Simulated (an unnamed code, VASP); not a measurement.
# Cross-check of CsBr between VASP and the unnamed code, part 2 of 2

One calculation is typed for both programs; each brings its own data sets. How far apart do they land? The cell is taken from a series of runs on this material, whose earlier steps may have relaxed, scaled, displaced or heated it; both programs get it as it stands.

VASP 6.6.1 and the unnamed code.

So far: The starting structure; the unnamed code: relaxation of cell and atoms, LDA, spin-orbit coupling.

**3. VASP: relaxation of cell and atoms, LDA, spin-orbit coupling**

Level of this step: VASP Kohn-Sham DFT of a periodic cell, LDA, spin-orbit coupling, VASP PAW LDA potentials, recommended; plane waves and PAW (Cs_sv, Br) (VASP).

The same cell, functional (in two slightly different forms), mesh and smearing now go to VASP, with its own data sets.

Lines of VASP's logs that name or quote its potential files are left out.

The input, INCAR:

```
  ALGO = Normal
  EDIFF = 1E-6
  EDIFFG = -0.005
  ENCUT = 600
  GGA = CA
  GGA_COMPAT = False
  IBRION = 2
  ISIF = 3
  ISMEAR = 0
  LASPH = True
  LCHARG = False
  LNONCOLLINEAR = True
  LORBIT = 11
  LORBMOM = True
  LREAL = False
  LSORBIT = True
  LWAVE = False
  MAGMOM = 0 0 0 0 0 0
  NELM = 150
  NSW = 80
  PREC = Accurate
  SIGMA = 0.02
```

The input, POSCAR:

```
CsBr
1.0
    4.3256222200      0.0000000000      0.0000000000
    0.0000000000      4.3256222200      0.0000000000
    0.0000000000      0.0000000000      4.3256222200
Cs Br
1 1
Direct
    0.0000000000      0.0000000000      0.0000000000
    0.5000000000      0.5000000000      0.5000000000
```

The input, KPOINTS:

```
k-points
0
Gamma
  6 6 6
```

Potentials, in the order of the species: Cs_sv and Br (LDA family, release 64).

The run is started by

```console
$ mpirun -np 1 vasp_ncl > vasp.out
```

Numbers of over 12 decimals in the logs are rounded to 6 here.

What it wrote:

```text
[banner, memory and clock lines left out]
POSCAR found type information on POSCAR CsBr
 POSCAR found :  2 types and       2 ions
 LDA part: xc-table for (Slater(with rela. corr.)+CA(PZ))
 , standard interpolation
 POSCAR, INCAR and KPOINTS ok, starting setup
 FFT: planning ... GRIDC
 FFT: planning ... GRID_SOFT
 FFT: planning ... GRID
 WAVECAR not read
 entering main loop
N       E                     dE             d eps       ncg     rms          rms(c)
DAV:   1     0.108693365498E+03    0.10869E+03   -0.70550E+03   960   0.126E+03
DAV:   2     0.284198049453E+01   -0.10585E+03   -0.10012E+03  1368   0.198E+02
DAV:   3    -0.704826911240E+01   -0.98902E+01   -0.98533E+01  1216   0.683E+01
DAV:   4    -0.717598699038E+01   -0.12772E+00   -0.12767E+00  1160   0.900E+00
DAV:   5    -0.717718413241E+01   -0.11971E-02   -0.11970E-02  1184   0.880E-01    0.179E+00
DAV:   6    -0.695149566238E+01    0.22569E+00   -0.33032E-01  1112   0.294E+00    0.108E+00
DAV:   7    -0.690908929554E+01    0.42406E-01   -0.15548E-01  1184   0.195E+00    0.679E-01
DAV:   8    -0.690643562040E+01    0.26537E-02   -0.57552E-03  1208   0.482E-01    0.424E-01
DAV:   9    -0.690540327390E+01    0.10323E-02   -0.17980E-03  1120   0.325E-01    0.884E-02
DAV:  10    -0.690538583265E+01    0.17441E-04   -0.63000E-04  1136   0.121E-01    0.472E-02
DAV:  11    -0.690539194838E+01   -0.61157E-05   -0.11103E-04  1136   0.654E-02    0.602E-03
DAV:  12    -0.690539091998E+01    0.10284E-05   -0.48707E-06  1120   0.155E-02    0.257E-03
DAV:  13    -0.690539090512E+01    0.14864E-07   -0.13175E-06   968   0.611E-03
   1 F= -.69053909E+01 E0= -.69053909E+01  d E =-.690539E+01  mag=     0.0000    -0.0000    -0.0000
[...]
2 F= -.69571798E+01 E0= -.69571798E+01  d E =-.517889E-01  mag=    -0.0000     0.0000    -0.0000
[...]
3 F= -.69706379E+01 E0= -.69706379E+01  d E =-.652470E-01  mag=     0.0000    -0.0000    -0.0000
       N       E                     dE             d eps       ncg     rms          rms(c)
DAV:   1    -0.697290703915E+01   -0.22687E-02   -0.41169E-02   968   0.130E+00    0.213E-01
DAV:   2    -0.697113853460E+01    0.17685E-02   -0.28394E-03  1008   0.313E-01    0.867E-02
DAV:   3    -0.697074516460E+01    0.39337E-03   -0.12456E-03  1024   0.210E-01    0.352E-02
DAV:   4    -0.697073238218E+01    0.12782E-04   -0.30698E-05  1040   0.380E-02    0.208E-02
DAV:   5    -0.697073073557E+01    0.16466E-05   -0.31293E-06  1128   0.115E-02    0.837E-03
DAV:   6    -0.697073041119E+01    0.32438E-06   -0.59198E-07   624   0.484E-03
   4 F= -.69707304E+01 E0= -.69707304E+01  d E =-.653395E-01  mag=    -0.0000     0.0000    -0.0000
[... lines that VASP prints between these steps are left out, but for these:]
 ZBRENT: extrapolating
 reached required accuracy - stopping structural energy minimisation
```

Hardware: 1 MPI rank of an x86-64 processor (model not recorded), shared host.

From OUTCAR (step 3):

```text
 ion  position               nearest neighbor table
   1  0.000  0.000  0.000-
   2  0.500  0.500  0.500-

The overall configuration has the point symmetry O_h .

----------------------------------------------------------------------------------------

  volume of cell :      80.9368

  direct lattice vectors                    reciprocal lattice vectors
     4.325622220  0.000000000  0.000000000     0.231180614  0.000000000  0.000000000
     0.000000000  4.325622220  0.000000000     0.000000000  0.231180614  0.000000000
     0.000000000  0.000000000  4.325622220     0.000000000  0.000000000  0.231180614

 Following reciprocal coordinates:
            Coordinates               Weight
  0.000000  0.000000  0.000000      1.000000
  0.166667  0.000000  0.000000      6.000000
  0.333333  0.000000  0.000000      6.000000
  0.500000  0.000000  0.000000      3.000000
  0.166667  0.166667  0.000000     12.000000
  0.333333  0.166667  0.000000     24.000000
  0.500000  0.166667  0.000000     12.000000
  0.333333  0.333333  0.000000     12.000000
  0.500000  0.333333  0.000000     12.000000
  0.500000  0.500000  0.000000      3.000000
  0.166667  0.166667  0.166667      8.000000
  0.333333  0.166667  0.166667     24.000000
  0.500000  0.166667  0.166667     12.000000
  0.333333  0.333333  0.166667     24.000000
  0.500000  0.333333  0.166667     24.000000
  0.500000  0.500000  0.166667      6.000000
  0.333333  0.333333  0.333333      8.000000
  0.500000  0.333333  0.333333     12.000000
  0.500000  0.500000  0.333333      6.000000
[...]
2     -19.3013      1.00000
      3     -12.2415      1.00000
      4     -12.2415      1.00000
      5      -7.4748      1.00000
      6      -7.4748      1.00000
      7      -6.0222      1.00000
      8      -6.0222      1.00000
      9      -5.9954      1.00000
     10      -5.9954      1.00000
     11      -1.1003      1.00000
     12      -1.1003      1.00000
     13      -0.7633      1.00000
     14      -0.7633      1.00000
     15      -0.5183      1.00000
     16      -0.5183      1.00000
     17       6.8544      0.00000
     18       6.8544      0.00000
     19       7.8100      0.00000
     20       7.8100      0.00000
     21       8.0078      0.00000
     22       8.0078      0.00000
     23       8.6771      0.00000
     24       8.6772      0.00000

 k-point    18 :       0.5000    0.3333    0.3333
  band No.  band energies     occupation
      1     -19.2837      1.00000
      2     -19.2837      1.00000
      3     -12.2097      1.00000
      4     -12.2097      1.00000
      5      -7.5218      1.00000
      6      -7.5218      1.00000
      7      -6.1361      1.00000
      8      -6.1361      1.00000
      9      -5.9622      1.00000
     10      -5.9622      1.00000
     11      -1.2355      1.00000
     12      -1.2355      1.00000
     13      -0.9164      1.00000
     14      -0.9164      1.00000
     15      -0.6319      1.00000
     16      -0.6319      1.00000
     17       7.1824      0.00000
     18       7.1824      0.00000
     19       7.3463      0.00000
     20       7.3463      0.00000
     21       8.2025      0.00000
     22       8.2025      0.00000
     23       8.5795      0.00000
     24       8.5795      0.00000

 k-point    19 :       0.5000    0.5000    0.3333
  band No.  band energies     occupation
      1     -19.2667      1.00000
      2     -19.2667      1.00000
      3     -12.1766      1.00000
      4     -12.1766      1.00000
      5      -7.5551      1.00000
      6      -7.5551      1.00000
      7      -6.1814      1.00000
      8      -6.1814      1.00000
      9      -5.9781      1.00000
     10      -5.9781      1.00000
     11      -1.3481      1.00000
     12      -1.3481      1.00000
     13      -1.0307      1.00000
     14      -1.0307      1.00000
     15      -0.9503      1.00000
     16      -0.9503      1.00000
     17       7.8722      0.00000
     18       7.8722      0.00000
     19       7.9196      0.00000
     20       7.9196      0.00000
     21       8.1810      0.00000
     22       8.1810      0.00000
     23       8.2034      0.00000
     24       8.2034      0.00000

 k-point    20 :       0.5000    0.5000    0.5000
  band No.  band energies     occupation
      1     -19.2500      1.00000
      2     -19.2500      1.00000
      3     -12.1484      1.00000
      4     -12.1484      1.00000
      5      -7.5621      1.00000
      6      -7.5621      1.00000
      7      -6.0868      1.00000
      8      -6.0868      1.00000
      9      -6.0868      1.00000
     10      -6.0868      1.00000
     11      -1.5988      1.00000
     12      -1.5988      1.00000
     13      -1.2362      1.00000
     14      -1.2362      1.00000
     15      -1.2362      1.00000
     16      -1.2362      1.00000
     17       8.6798      0.00000
     18       8.6798      0.00000
     19       8.8862      0.00000
     20       8.8862      0.00000
     21       8.8862      0.00000
     22       8.8862      0.00000
     23       9.1623      0.00000
     24       9.1623      0.00000

------------------------ aborting loop because EDIFF is reached ----------------------------------------

  FORCE on cell =-STRESS in cart. coord.  units (eV):
  Direction    XX          YY          ZZ          XY          YZ          ZX
  --------------------------------------------------------------------------------------
  augment   -23.85522   -23.85522   -23.85522    -0.00000     0.00000    -0.00000
  -------------------------------------------------------------------------------------
  Total        0.0067617      0.0067617      0.0067617     -0.0000000     -0.0000000      0.0000000
  in kB        0.1519100      0.1519100      0.1519100     -0.0000000     -0.0000000      0.0000000
  external PRESSURE =       0.1519100 kB  Pullay stress =       0.0000000 kB

 VOLUME and BASIS-vectors are now :
 -----------------------------------------------------------------------------
  energy-cutoff  :      600.00
  volume of cell :       71.31
      direct lattice vectors                 reciprocal lattice vectors
     4.146922954  0.000000000 -0.000000000     0.241142652  0.000000000 -0.000000000
    -0.000000000  4.146922954  0.000000000    -0.000000000  0.241142652  0.000000000
     0.000000000  0.000000000  4.146922954     0.000000000  0.000000000  0.241142652

 POSITION                                       TOTAL-FORCE (eV/Angst)
 -----------------------------------------------------------------------------------
      0.00000      0.00000      0.00000         0.000000      0.000000      0.000000
      2.07346      2.07346      2.07346        -0.000000      0.000000      0.000000
 -----------------------------------------------------------------------------------
    total drift:                                0.000000      0.000000      0.000000

  FREE ENERGIE OF THE ION-ELECTRON SYSTEM (eV)
  ---------------------------------------------------
  free  energy   TOTEN  =        -6.9707304112 eV

  energy  without entropy=       -6.9707304112  energy(sigma->0) =       -6.97073041

 reached required accuracy - stopping structural energy minimisation

 orbital moment (x)

 # of ion     p       d       tot
 ----------------------------------------
  1        -0.000   0.000  -0.000
  2        -0.000  -0.000  -0.000
 ----------------------------------------
           -0.000   0.000  -0.000

 orbital moment (y)

 # of ion     p       d       tot
 ----------------------------------------
  1        -0.000  -0.000  -0.000
  2        -0.000  -0.000  -0.000
 ----------------------------------------
           -0.000  -0.000  -0.000

 orbital moment (z)

 # of ion     p       d       tot
 ----------------------------------------
  1         0.000  -0.000  -0.000
  2         0.000   0.000   0.000
 ----------------------------------------
            0.000  -0.000  -0.000

 Spin-Orbit-Coupling matrix elements

 Ion:    1  E_soc:     -0.2985087
 l=   1
     0.0000000    -0.0496884    -0.0496884
    -0.0496884     0.0000000    -0.0496884
    -0.0496884    -0.0496884     0.0000000
 l=   2
     0.0000000    -0.0000211     0.0000000    -0.0000211    -0.0000420
    -0.0000211     0.0000000    -0.0000315    -0.0000211    -0.0000105
     0.0000000    -0.0000315     0.0000000    -0.0000315     0.0000000
    -0.0000211    -0.0000211    -0.0000315     0.0000000    -0.0000105
    -0.0000420    -0.0000105     0.0000000    -0.0000105     0.0000000
 l=   3
     0.0000000     0.0000000     0.0000000     0.0000000     0.0000000     0.0000000     0.0000000
     0.0000000     0.0000000     0.0000000     0.0000000     0.0000000     0.0000000     0.0000000
     0.0000000     0.0000000     0.0000000     0.0000000     0.0000000     0.0000000     0.0000000
     0.0000000     0.0000000     0.0000000     0.0000000     0.0000000     0.0000000     0.0000000
     0.0000000     0.0000000     0.0000000     0.0000000     0.0000000     0.0000000     0.0000000
     0.0000000     0.0000000     0.0000000     0.0000000     0.0000000     0.0000000     0.0000000
     0.0000000     0.0000000     0.0000000     0.0000000     0.0000000     0.0000000     0.0000000

 Ion:    2  E_soc:     -0.0561661
 l=   1
     0.0000000    -0.0093595    -0.0093595
    -0.0093595     0.0000000    -0.0093595
    -0.0093595    -0.0093595     0.0000000
 l=   2
     0.0000000    -0.0000006     0.0000000    -0.0000006    -0.0000009
    -0.0000006     0.0000000    -0.0000007    -0.0000006    -0.0000002
     0.0000000    -0.0000007     0.0000000    -0.0000007     0.0000000
    -0.0000006    -0.0000006    -0.0000007     0.0000000    -0.0000002
    -0.0000009    -0.0000002     0.0000000    -0.0000002     0.0000000
 l=   3
     0.0000000     0.0000000     0.0000000     0.0000000     0.0000000     0.0000000     0.0000000
     0.0000000     0.0000000     0.0000000     0.0000000     0.0000000     0.0000000     0.0000000
     0.0000000     0.0000000     0.0000000     0.0000000     0.0000000     0.0000000     0.0000000
     0.0000000     0.0000000     0.0000000     0.0000000     0.0000000     0.0000000     0.0000000
     0.0000000     0.0000000     0.0000000     0.0000000     0.0000000     0.0000000     0.0000000
     0.0000000     0.0000000     0.0000000     0.0000000     0.0000000     0.0000000     0.0000000
     0.0000000     0.0000000     0.0000000     0.0000000     0.0000000     0.0000000     0.0000000

 total charge
# of ion       s       p       d       tot
------------------------------------------
    1        1.830   4.676   0.045   6.551
    2        1.604   3.275   0.003   4.882
--------------------------------------------------
tot          3.434   7.951   0.048  11.433

 magnetization (x)
# of ion       s       p       d       tot
------------------------------------------
    1       -0.000  -0.000   0.000   0.000
    2        0.000  -0.000   0.000  -0.000
--------------------------------------------------
tot         -0.000  -0.000   0.000  -0.000

 magnetization (y)
# of ion       s       p       d       tot
------------------------------------------
    1        0.000  -0.000  -0.000  -0.000
    2        0.000  -0.000   0.000  -0.000
--------------------------------------------------
tot          0.000  -0.000  -0.000  -0.000

 magnetization (z)
# of ion       s       p       d       tot
------------------------------------------
    1       -0.000  -0.000   0.000   0.000
    2       -0.000  -0.000   0.000  -0.000
--------------------------------------------------
tot         -0.000  -0.000   0.000  -0.000
```

**4. Comparison**

Known differences besides the potentials themselves: spin-orbit coupling enters by fully relativistic files in the unnamed code and inside the spheres in VASP; the two LDA forms differ slightly; the cutoff is 420 eV in the unnamed code and 600 eV in VASP; VASP's log shows a relativistic correction to its local exchange, the unnamed code's none; the unnamed code adds a Pulay correction to the stress that steers its cell, VASP none. Total energies have different zeros and are not compared.

Compared:

| quantity | unnamed code | VASP | difference |
| --- | --- | --- | --- |
| volume (Å³) | 70.97 | 71.31 | -0.49 % |
| edge a after relaxation, in the typed setting (Å) | 4.140 | 4.147 | -0.16 % |

**5. Summary of results**

```yaml
difference_in_volume_relaxation_of_cell_and_atoms_lda_spin_orbit_coupling: -0.49 %
```

In words: The difference in volume is -0.49 % (relaxation of cell and atoms, LDA, spin-orbit coupling), within the 1.2 % picked in this series as the mark of a large difference, as far as the stopping tolerances let one tell. Such differences can come from data sets, numerical settings and the points named under the comparisons, not from the functional's error against experiment.

[Lines on the potential files, build, host, timing and source positions are cut from VASP's logs without a mark.]

[Logs are printed without paths, hosts, clocks, repeated set-up lines and the standing remarks that a program may print on its own settings, such as how far it seeks lower states.]

[Hosts, paths, dates, database ids (printed as entryN), source tags and the programs' standing remarks are cut or masked in the printed files.]

[VASP runs that did not converge can be left out without a line of their own.]
